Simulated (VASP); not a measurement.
# CsK (Fd-3m) in VASP: further runs

Runs on CsK. Level: PBE. Tasks: single point, relaxation of cell and atoms.

Everything below comes from runs of VASP 6.6.1. Logs are shortened: lines on timing, memory, paths and dates and some standing lists are left out, and cuts for length are marked.

**1. The cell of the first run**

It takes space group Fd-3m (No. 227, cubic). The conventional cell has a = 8.858 Å, b = 8.858 Å, c = 8.858 Å, α = 90.00°, β = 90.00°, γ = 90.00°. Within 5.0 Å of K (site symmetry -43m) lie 10 Cs at 3.84 to 4.43 Å and 4 K at 3.84 Å. Within 5.0 Å of Cs (site symmetry -43m) lie 4 Cs at 3.84 Å and 10 K at 3.84 to 4.43 Å.

The cell was generated, and may not be a known phase.

**2. Single point, PBE**

Input file INCAR:

```
SYSTEM = CsK
PREC = Accurate
ENCUT = 500
EDIFF = 1E-6
ISMEAR = 0
SIGMA = 0.1
LREAL = .FALSE.
LASPH = .TRUE.
NELM = 120
ALGO = Normal
ISIF = 2
LWAVE = .FALSE.
LCHARG = .FALSE.
GGA = PE
NBANDS = 26
GGA_COMPAT = .FALSE.
```

Input file KPOINTS:

```
regular mesh
0
G
  4 4 4
  0 0 0
```

Input file POSCAR:

```
CsK
1.0
    0.0000000000      4.4289163200      4.4289163200
    4.4289163200      0.0000000000      4.4289163200
    4.4289163200      4.4289163200      0.0000000000
K Cs
2 2
Direct
    0.0000000000      0.0000000000      0.0000000000
    0.2500000000      0.2500000000      0.2500000000
    0.5000000000      0.5000000000      0.5000000000
    0.7500000000      0.7500000000      0.7500000000
```

Potentials or basis: VASP PAW PBE potentials, release 64 (K_sv, Cs_sv).

The run is started by

```sh
> cat potpaw_PBE.64/K_sv/POTCAR potpaw_PBE.64/Cs_sv/POTCAR > POTCAR
> mpirun -np 1 vasp_std > vasp.out
```

OUTCAR:

```text
SYSTEM = CsK
   PREC = Accurate
   ENCUT = 500
   EDIFF = 1E-6
   ISMEAR = 0
   LREAL = .FALSE.
   LASPH = .TRUE.
   NELM = 120
   ISIF = 2
   GGA = PE

 ion  position               nearest neighbor table
   1  0.000  0.000  0.000-
   2  0.250  0.250  0.250-
   3  0.500  0.500  0.500-
   4  0.750  0.750  0.750-

  LATTYP: Found a face centered cubic cell.
 ALAT       =     8.8578326400

  Lattice vectors:

 A1 = (   0.0000000000,   4.4289163200,   4.4289163200)
 A2 = (   4.4289163200,   0.0000000000,   4.4289163200)
 A3 = (   4.4289163200,   4.4289163200,   0.0000000000)

Analysis of symmetry for initial positions (statically):
=====================================================================
 Subroutine PRICEL returns:
 Original cell was already a primitive cell.

 Routine SETGRP: Setting up the symmetry group for a
 face centered cubic supercell.

 Subroutine GETGRP returns: Found 48 space group operations
 (whereof 24 operations were pure point group operations)
 out of a pool of 48 trial point group operations.

The static configuration has the point symmetry T_d .
 The point group associated with its full space group is O_h .

Analysis of symmetry for dynamics (positions and initial velocities):
=====================================================================
 Subroutine PRICEL returns:
 Original cell was already a primitive cell.

 Routine SETGRP: Setting up the symmetry group for a
 face centered cubic supercell.

 Subroutine GETGRP returns: Found 48 space group operations
 (whereof 24 operations were pure point group operations)
 out of a pool of 48 trial point group operations.

The dynamic configuration has the point symmetry T_d .
 The point group associated with its full space group is O_h .

 Subroutine INISYM returns: Found 48 space group operations
 (whereof 24 operations are pure point group operations),
 and found     1 'primitive' translations

----------------------------------------------------------------------------------------

                                     Primitive cell

  volume of cell :     173.7490

  direct lattice vectors                    reciprocal lattice vectors
     0.000000000  4.428916320  4.428916320    -0.112894434  0.112894434  0.112894434
     4.428916320  0.000000000  4.428916320     0.112894434 -0.112894434  0.112894434
     4.428916320  4.428916320  0.000000000     0.112894434  0.112894434 -0.112894434

  length of vectors
     6.263433526  6.263433526  6.263433526     0.195538895  0.195538895  0.195538895

  position of ions in fractional coordinates (direct lattice)
     0.000000000  0.000000000  0.000000000
     0.250000000  0.250000000  0.250000000
     0.500000000  0.500000000  0.500000000
     0.750000000  0.750000000  0.750000000

  ion indices of the primitive-cell ions
   primitive index   ion index
                 1           1
                 2           2
                 3           3
                 4           4

----------------------------------------------------------------------------------------

 KPOINTS: regular mesh

Automatic generation of k-mesh.
 Grid dimensions read from file:
 generate k-points for:    4    4    4

 Generating k-lattice:

  Cartesian coordinates                     Fractional coordinates (reciprocal lattice)
    -0.028223608  0.028223608  0.028223608     0.250000000  0.000000000  0.000000000
     0.028223608 -0.028223608  0.028223608     0.000000000  0.250000000  0.000000000
     0.028223608  0.028223608 -0.028223608     0.000000000  0.000000000  0.250000000

  Length of vectors
     0.048884724  0.048884724  0.048884724

  Shift w.r.t. Gamma in fractional coordinates (k-lattice)
     0.000000000  0.000000000  0.000000000

 Subroutine IBZKPT returns following result:
 ===========================================

 Found      8 irreducible k-points:

 Following reciprocal coordinates:
            Coordinates               Weight
  0.000000  0.000000  0.000000      1.000000
  0.250000  0.000000  0.000000      8.000000
  0.500000  0.000000  0.000000      4.000000
  0.250000  0.250000  0.000000      6.000000
  0.500000  0.250000  0.000000     24.000000
 -0.250000  0.250000  0.000000     12.000000
  0.500000  0.500000  0.000000      3.000000
 -0.250000  0.500000  0.250000      6.000000
   k-points           NKPTS =      8   k-points in BZ     NKDIM =      8   number of bands    NBANDS=     26
   number of dos      NEDOS =    301   number of ions     NIONS =      4
   total plane-waves  NPLWV = 110592
   dimension x,y,z NGX =    48 NGY =   48 NGZ =   48
   dimension x,y,z NGXF=    96 NGYF=   96 NGZF=   96
   ions per type =               2   2
   NGX,Y,Z   is equivalent  to a cutoff of  12.74, 12.74, 12.74 a.u.
   NGXF,Y,Z  is equivalent  to a cutoff of  25.48, 25.48, 25.48 a.u.
 SYSTEM =  CsK
   PREC   = accura    normal or accurate (medium, high low for compatibility)
   ISTART =      0    job   : 0-new  1-cont  2-samecut
[... 41 lines left out ...]
  volume of cell :      173.75
 maximum number of plane-waves:      4477
 NGX is ok and might be reduce to    48
   NGX = 23   NGY = 23   NGZ = 23

 number of electron      35.9999995 magnetization

 Free energy of the ion-electron system (eV)
  ---------------------------------------------------
  ext. energy  EPLUGINS =         0.00000000
  ---------------------------------------------------
  free energy    TOTEN  =        -1.44710524 eV

  energy without entropy =       -1.42049298  energy(sigma->0) =       -1.43379911

 E-fermi :   2.9747     XC(G=0):  -7.8749

 val. band max:        2.8723093088   @ k =   0.0000   0.0000   0.0000
 cond. band min:       3.0181226677   @ k =   0.5000   0.2500   0.0000
 fundamental gap:      0.1458133589
 Fermi energy:         2.9746629938

 k-point     1 :       0.0000    0.0000    0.0000
  band No.  band energies     occupation
      1     -29.0201      2.00000
      2     -28.9820      2.00000
      3     -21.0142      2.00000
      4     -20.7189      2.00000
      5     -12.6105      2.00000
      6     -12.6105      2.00000
[... 18 lines left out ...]
     25       4.6835      0.00000
     26       6.8905      0.00000

 k-point     2 :       0.2500    0.0000    0.0000
  band No.  band energies     occupation
      1     -29.0161      2.00000
      2     -28.9859      2.00000
      3     -20.9849      2.00000
      4     -20.7509      2.00000
      5     -12.6216      2.00000
      6     -12.6216      2.00000
[... 18 lines left out ...]
     25       4.7045      0.00000
     26       6.3228      0.00000

 k-point     3 :       0.5000    0.0000    0.0000
  band No.  band energies     occupation
      1     -29.0105      2.00000
      2     -28.9914      2.00000
      3     -20.9437      2.00000
      4     -20.7950      2.00000
      5     -12.6312      2.00000
      6     -12.6312      2.00000
[... 18 lines left out ...]
     25       5.0607      0.00000
     26       5.0607      0.00000

 k-point     4 :       0.2500    0.2500    0.0000
  band No.  band energies     occupation
      1     -29.0145      2.00000
      2     -28.9875      2.00000
      3     -20.9730      2.00000
      4     -20.7637      2.00000
      5     -12.6354      2.00000
      6     -12.6354      2.00000
[... 18 lines left out ...]
     25       4.8465      0.00000
     26       6.6623      0.00000

 k-point     5 :       0.5000    0.2500    0.0000
  band No.  band energies     occupation
      1     -29.0077      2.00000
      2     -28.9942      2.00000
      3     -20.9222      2.00000
      4     -20.8173      2.00000
      5     -12.6444      2.00000
      6     -12.6438      2.00000
[... 18 lines left out ...]
     25       5.1095      0.00000
     26       5.6492      0.00000

 k-point     6 :      -0.2500    0.2500    0.0000
  band No.  band energies     occupation
      1     -29.0105      2.00000
      2     -28.9914      2.00000
      3     -20.9434      2.00000
      4     -20.7951      2.00000
      5     -12.6398      2.00000
      6     -12.6318      2.00000
[... 18 lines left out ...]
     25       5.0323      0.00000
     26       5.4970      0.00000

 k-point     7 :       0.5000    0.5000    0.0000
  band No.  band energies     occupation
      1     -29.0009      2.00000
      2     -29.0009      2.00000
      3     -20.8701      2.00000
      4     -20.8701      2.00000
      5     -12.6563      2.00000
      6     -12.6563      2.00000
[... 18 lines left out ...]
     25       5.2399      0.00000
     26       5.2399      0.00000

 k-point     8 :      -0.2500    0.5000    0.2500
  band No.  band energies     occupation
      1     -29.0009      2.00000
      2     -29.0009      2.00000
      3     -20.8702      2.00000
      4     -20.8702      2.00000
      5     -12.6478      2.00000
      6     -12.6478      2.00000
[... 18 lines left out ...]
     25       5.4246      0.00000
     26       5.4247      0.00000

------------------------ aborting loop because EDIFF is reached ----------------------------------------

  FORCE on cell =-STRESS in cart. coord.  units (eV):
  Direction    XX          YY          ZZ          XY          YZ          ZX
  --------------------------------------------------------------------------------------
  -------------------------------------------------------------------------------------
  Total        6.7126965      6.7126965      6.7126965      0.0000000      0.0000000     -0.0000000
  in kB       61.8992194     61.8992194     61.8992194      0.0000000      0.0000000     -0.0000000
  external PRESSURE =      61.8992194 kB  Pullay stress =       0.0000000 kB

 VOLUME and BASIS-vectors are now :
 -----------------------------------------------------------------------------
  energy-cutoff  :      500.00
  volume of cell :      173.75
      direct lattice vectors                 reciprocal lattice vectors
     0.000000000  4.428916320  4.428916320    -0.112894434  0.112894434  0.112894434
     4.428916320  0.000000000  4.428916320     0.112894434 -0.112894434  0.112894434
     4.428916320  4.428916320  0.000000000     0.112894434  0.112894434 -0.112894434

 POSITION                                       TOTAL-FORCE (eV/Angst)
 -----------------------------------------------------------------------------------
      0.00000      0.00000      0.00000         0.000000      0.000000      0.000000
      2.21446      2.21446      2.21446        -0.000000     -0.000000     -0.000000
      4.42892      4.42892      4.42892         0.000000      0.000000      0.000000
      6.64337      6.64337      6.64337        -0.000000     -0.000000     -0.000000
 -----------------------------------------------------------------------------------
    total drift:                               -0.000000     -0.000000     -0.000000

  FREE ENERGIE OF THE ION-ELECTRON SYSTEM (eV)
  ---------------------------------------------------
  free  energy   TOTEN  =        -1.4471052402 eV

  energy  without entropy=       -1.4204929763  energy(sigma->0) =       -1.43379911
```

Run time: 30 s. Hardware: 1 thread of Intel Xeon 8259CL, shared host; peak memory 0.31 GiB.

Results:

```
Free energy            : -1.4471 eV
Pressure               : 6.2 GPa
Band gap on the k mesh : zero (bands 18 and 19 overlap by 0.20 eV)
```

Caveat: the cell stands under pressure; spin-orbit coupling is left out, which moves the levels of the heavy elements.

**3. Single point, PBE**

This run uses another cell than the first one, of 92.59 Å³/atom.

Input file INCAR:

```
SYSTEM = CsK
ALGO = Normal
EDIFF = 1E-6
ENCUT = 500
GGA = PE
GGA_COMPAT = .FALSE.
ISIF = 2
ISMEAR = 0
LASPH = .TRUE.
LCHARG = .FALSE.
LREAL = .FALSE.
LWAVE = .FALSE.
NBANDS = 26
NELM = 120
PREC = Accurate
SIGMA = 0.1
```

Input file KPOINTS:

```
k-points
0
G
  4 4 4
  0 0 0
```

Input file POSCAR:

```
CsK
1.0
    0.0000000000      5.6998991472      5.6998991472
    5.6998991472      0.0000000000      5.6998991472
    5.6998991472      5.6998991472      0.0000000000
K Cs
2 2
Direct
    0.0000000000      0.0000000000      0.0000000000
    0.2500000000      0.2500000000      0.2500000000
    0.5000000000      0.5000000000      0.5000000000
    0.7500000000      0.7500000000      0.7500000000
```

Potentials or basis: VASP PAW PBE potentials, release 64 (K_sv, Cs_sv).

The run is started by

```sh
> cat potpaw_PBE.64/K_sv/POTCAR potpaw_PBE.64/Cs_sv/POTCAR > POTCAR
> mpirun -np 1 vasp_std > vasp.out
```

Wall time 72 s (1 thread of Intel Xeon 8259CL, shared host); peak memory 0.5 GiB.

It converged, with:

```yaml
Free_energy: -3.7598 eV
Pressure: 0.0 GPa
Band_gap_on_the_k_mesh: zero (bands 18 and 19 overlap by 1.14 eV)
```

Levels at points of the mesh, in eV from the Fermi level:
```csv
k point,band 14,band 15,band 16,band 17,band 18,band 19,band 20,band 21,band 22,band 23
"(0.00, 0.00, 0.00)",-10.58,-10.58,-10.58,-1.88,1.01,1.01,1.11,1.11,1.11,1.20
"(0.50, 0.00, 0.00)",-10.58,-10.57,-10.57,-0.86,-0.85,0.71,0.71,1.34,1.38,1.38
"(0.50, 0.50, 0.00)",-10.63,-10.56,-10.56,-0.57,-0.57,0.24,0.24,0.81,0.81,2.01
```

Caveat: spin-orbit coupling is left out, which moves the levels of the heavy elements.

**4. Relaxation of cell and atoms, PBE**

Input file INCAR:

```
PREC = Accurate ; ENCUT = 500
EDIFF = 1E-7 ; ISMEAR = 0
SIGMA = 0.1 ; LREAL = False
LASPH = True ; NELM = 120
ALGO = Normal ; ISIF = 3
LWAVE = False ; LCHARG = False
GGA = PE ; IBRION = 2
NSW = 90 ; EDIFFG = -0.04
GGA_COMPAT = False ; NELMIN = 4
```

Input file KPOINTS:

```
regular mesh
0
Gamma
  4 4 4
```

Input file POSCAR:

```
CsK
1.0
    0.0000000000      4.4289163200      4.4289163200
    4.4289163200      0.0000000000      4.4289163200
    4.4289163200      4.4289163200      0.0000000000
K Cs
2 2
Direct
    0.0000000000      0.0000000000      0.0000000000
    0.2500000000      0.2500000000      0.2500000000
    0.5000000000      0.5000000000      0.5000000000
    0.7500000000      0.7500000000      0.7500000000
```

The run is started by

```sh
> cat potpaw_PBE.64/K_sv/POTCAR potpaw_PBE.64/Cs_sv/POTCAR > POTCAR
> mpirun -np 1 vasp_std > vasp.out
```

Run time: 3 min. Hardware: 1 thread of Intel Xeon 8259CL, shared host; peak memory 0.34 GiB.

The run converged. Its results:

| Quantity | Value |
| --- | --- |
| Free energy | -3.7144 eV |
| Relaxed volume | 90.77 Å³/atom |
| Relaxed cell | a = 8.008 Å, b = 8.008 Å, c = 8.008 Å, α = 60.00°, β = 60.00°, γ = 60.00° |
| Space group after relaxing (to 0.1 Å) | Fd-3m (No. 227) |
| Energy gained by relaxing | 566.8 meV/atom |
| Ionic steps | 5 |
| Pressure after relaxing | 0.0 GPa |
| Band gap on the k mesh | zero (bands 18 and 19 overlap by 1.12 eV) |

Step by step:
```tsv
step	energy change (eV)	largest force (eV/Å)	pressure (GPa)	volume (Å³)
1	0.0000	0.0000	6.19	173.75
2	-1.2566	0.0000	3.00	219.47
3	-2.1626	0.0000	0.66	306.88
4	-2.2638	0.0000	0.10	352.56
5	-2.2673	0.0000	0.01	363.09
```

Final structure:
```cif
data_structure
_symmetry_space_group_name_H-M 'P 1'
_symmetry_Int_Tables_number 1
_cell_length_a 8.0078
_cell_length_b 8.0078
_cell_length_c 8.0078
_cell_angle_alpha 60.000
_cell_angle_beta 60.000
_cell_angle_gamma 60.000
_cell_volume 363.09
loop_
_atom_site_label
_atom_site_type_symbol
_atom_site_fract_x
_atom_site_fract_y
_atom_site_fract_z
_atom_site_occupancy
K1 K 0.00000 0.00000 0.00000 1
K2 K 0.25000 0.25000 0.25000 1
Cs1 Cs 0.50000 0.50000 0.50000 1
Cs2 Cs 0.75000 0.75000 0.75000 1
```

Levels at points of the mesh, in eV from the Fermi level:
```csv
k point,band 14,band 15,band 16,band 17,band 18,band 19,band 20,band 21,band 22
"(0.00, 0.00, 0.00)",-10.57,-10.57,-10.57,-1.91,0.99,0.99,1.11,1.11,1.11
"(0.50, 0.00, 0.00)",-10.57,-10.56,-10.56,-0.86,-0.86,0.70,0.70,1.38,1.39
"(0.50, 0.50, 0.00)",-10.62,-10.54,-10.54,-0.58,-0.58,0.23,0.23,0.82,0.82
```

Caveat: the volume moved by over 15 % at a fixed basis, so the end points are rough; spin-orbit coupling is left out, which moves the levels of the heavy elements.

**5. Single point, PBE (81.48 Å³/atom)**

This run uses another cell than the first one, of 81.48 Å³/atom.

Input file INCAR:

```
PREC = Accurate
ENCUT = 500
EDIFF = 1E-6
ISMEAR = 0
SIGMA = 0.1
LREAL = F
LASPH = T
NELM = 120
ALGO = Normal
ISIF = 2
LWAVE = F
LCHARG = F
GGA = PE
NBANDS = 26
GGA_COMPAT = F
```

Input file KPOINTS:

```
regular mesh
0
Gamma
  8 8 8
```

Input file POSCAR:

```
CsK
1.0
    0.0000000000      5.4621219914      5.4621219914
    5.4621219914      0.0000000000      5.4621219914
    5.4621219914      5.4621219914      0.0000000000
K Cs
2 2
Direct
    0.5000000000      0.5000000000      0.5000000000
    0.7500000000      0.7500000000      0.7500000000
    0.0000000000      0.0000000000      0.0000000000
    0.2500000000      0.2500000000      0.2500000000
```

The run is started by

```sh
> cat potpaw_PBE.64/K_sv/POTCAR potpaw_PBE.64/Cs_sv/POTCAR > POTCAR
> mpirun -np 1 vasp_std > vasp.out
```

It took 3.1 min on 1 thread of Intel Xeon 8259CL, shared host; peak memory 0.55 GiB.

The run converged. Its results:

| Item | Value |
| --- | --- |
| Free energy | -3.7291 eV |
| Pressure | 0.4 GPa |
| Band gap on the k mesh | zero (bands 18 and 19 overlap by 1.19 eV) |

Levels at points of the mesh, in eV from the Fermi level:
| k point | band 15 | band 16 | band 17 | band 18 | band 19 | band 20 | band 21 | band 22 |
| --- | --- | --- | --- | --- | --- | --- | --- | --- |
| (0.00, 0.00, 0.00) | -10.55 | -10.55 | -2.04 | 0.89 | 0.89 | 1.13 | 1.13 | 1.13 |
| (0.50, 0.00, 0.00) | -10.54 | -10.54 | -0.91 | -0.89 | 0.67 | 0.67 | 1.38 | 1.45 |
| (0.50, 0.50, 0.00) | -10.52 | -10.52 | -0.61 | -0.61 | 0.21 | 0.21 | 0.92 | 0.92 |

Caveat: spin-orbit coupling is left out, which moves the levels of the heavy elements.

**6. Summary**

```tsv
task	cell	k mesh	gap on the mesh (eV)	pressure (GPa)
single point	a = 6.263 Å, angles 60.0°, 4 atoms	4 × 4 × 4	none	6.2
single point	a = 8.061 Å, angles 60.0°, 4 atoms	4 × 4 × 4	none	0.0
relaxation of cell and atoms	relaxed from a = 6.263 Å, angles 60.0°, 4 atoms	4 × 4 × 4	none	0.0
single point	a = 7.725 Å, angles 60.0°, 4 atoms	8 × 8 × 8	none	0.4
```

Alike in all rows: level PBE; potentials or basis VASP PAW PBE potentials, release 64 (K_sv, Cs_sv); no spin polarisation; cutoff (eV) 500; smearing gaussian 0.1 eV.

Caveats: spin-orbit coupling is left out, which moves the levels of the heavy elements; the cell stands under pressure (at least some runs); the volume moved by over 15 % at a fixed basis, so the end points are rough (at least some runs).

Total energies depend on the potentials used, so only differences within one code and one set of settings carry meaning.

The gap in the log of VASP goes by the Fermi energy; the results here count the filled bands.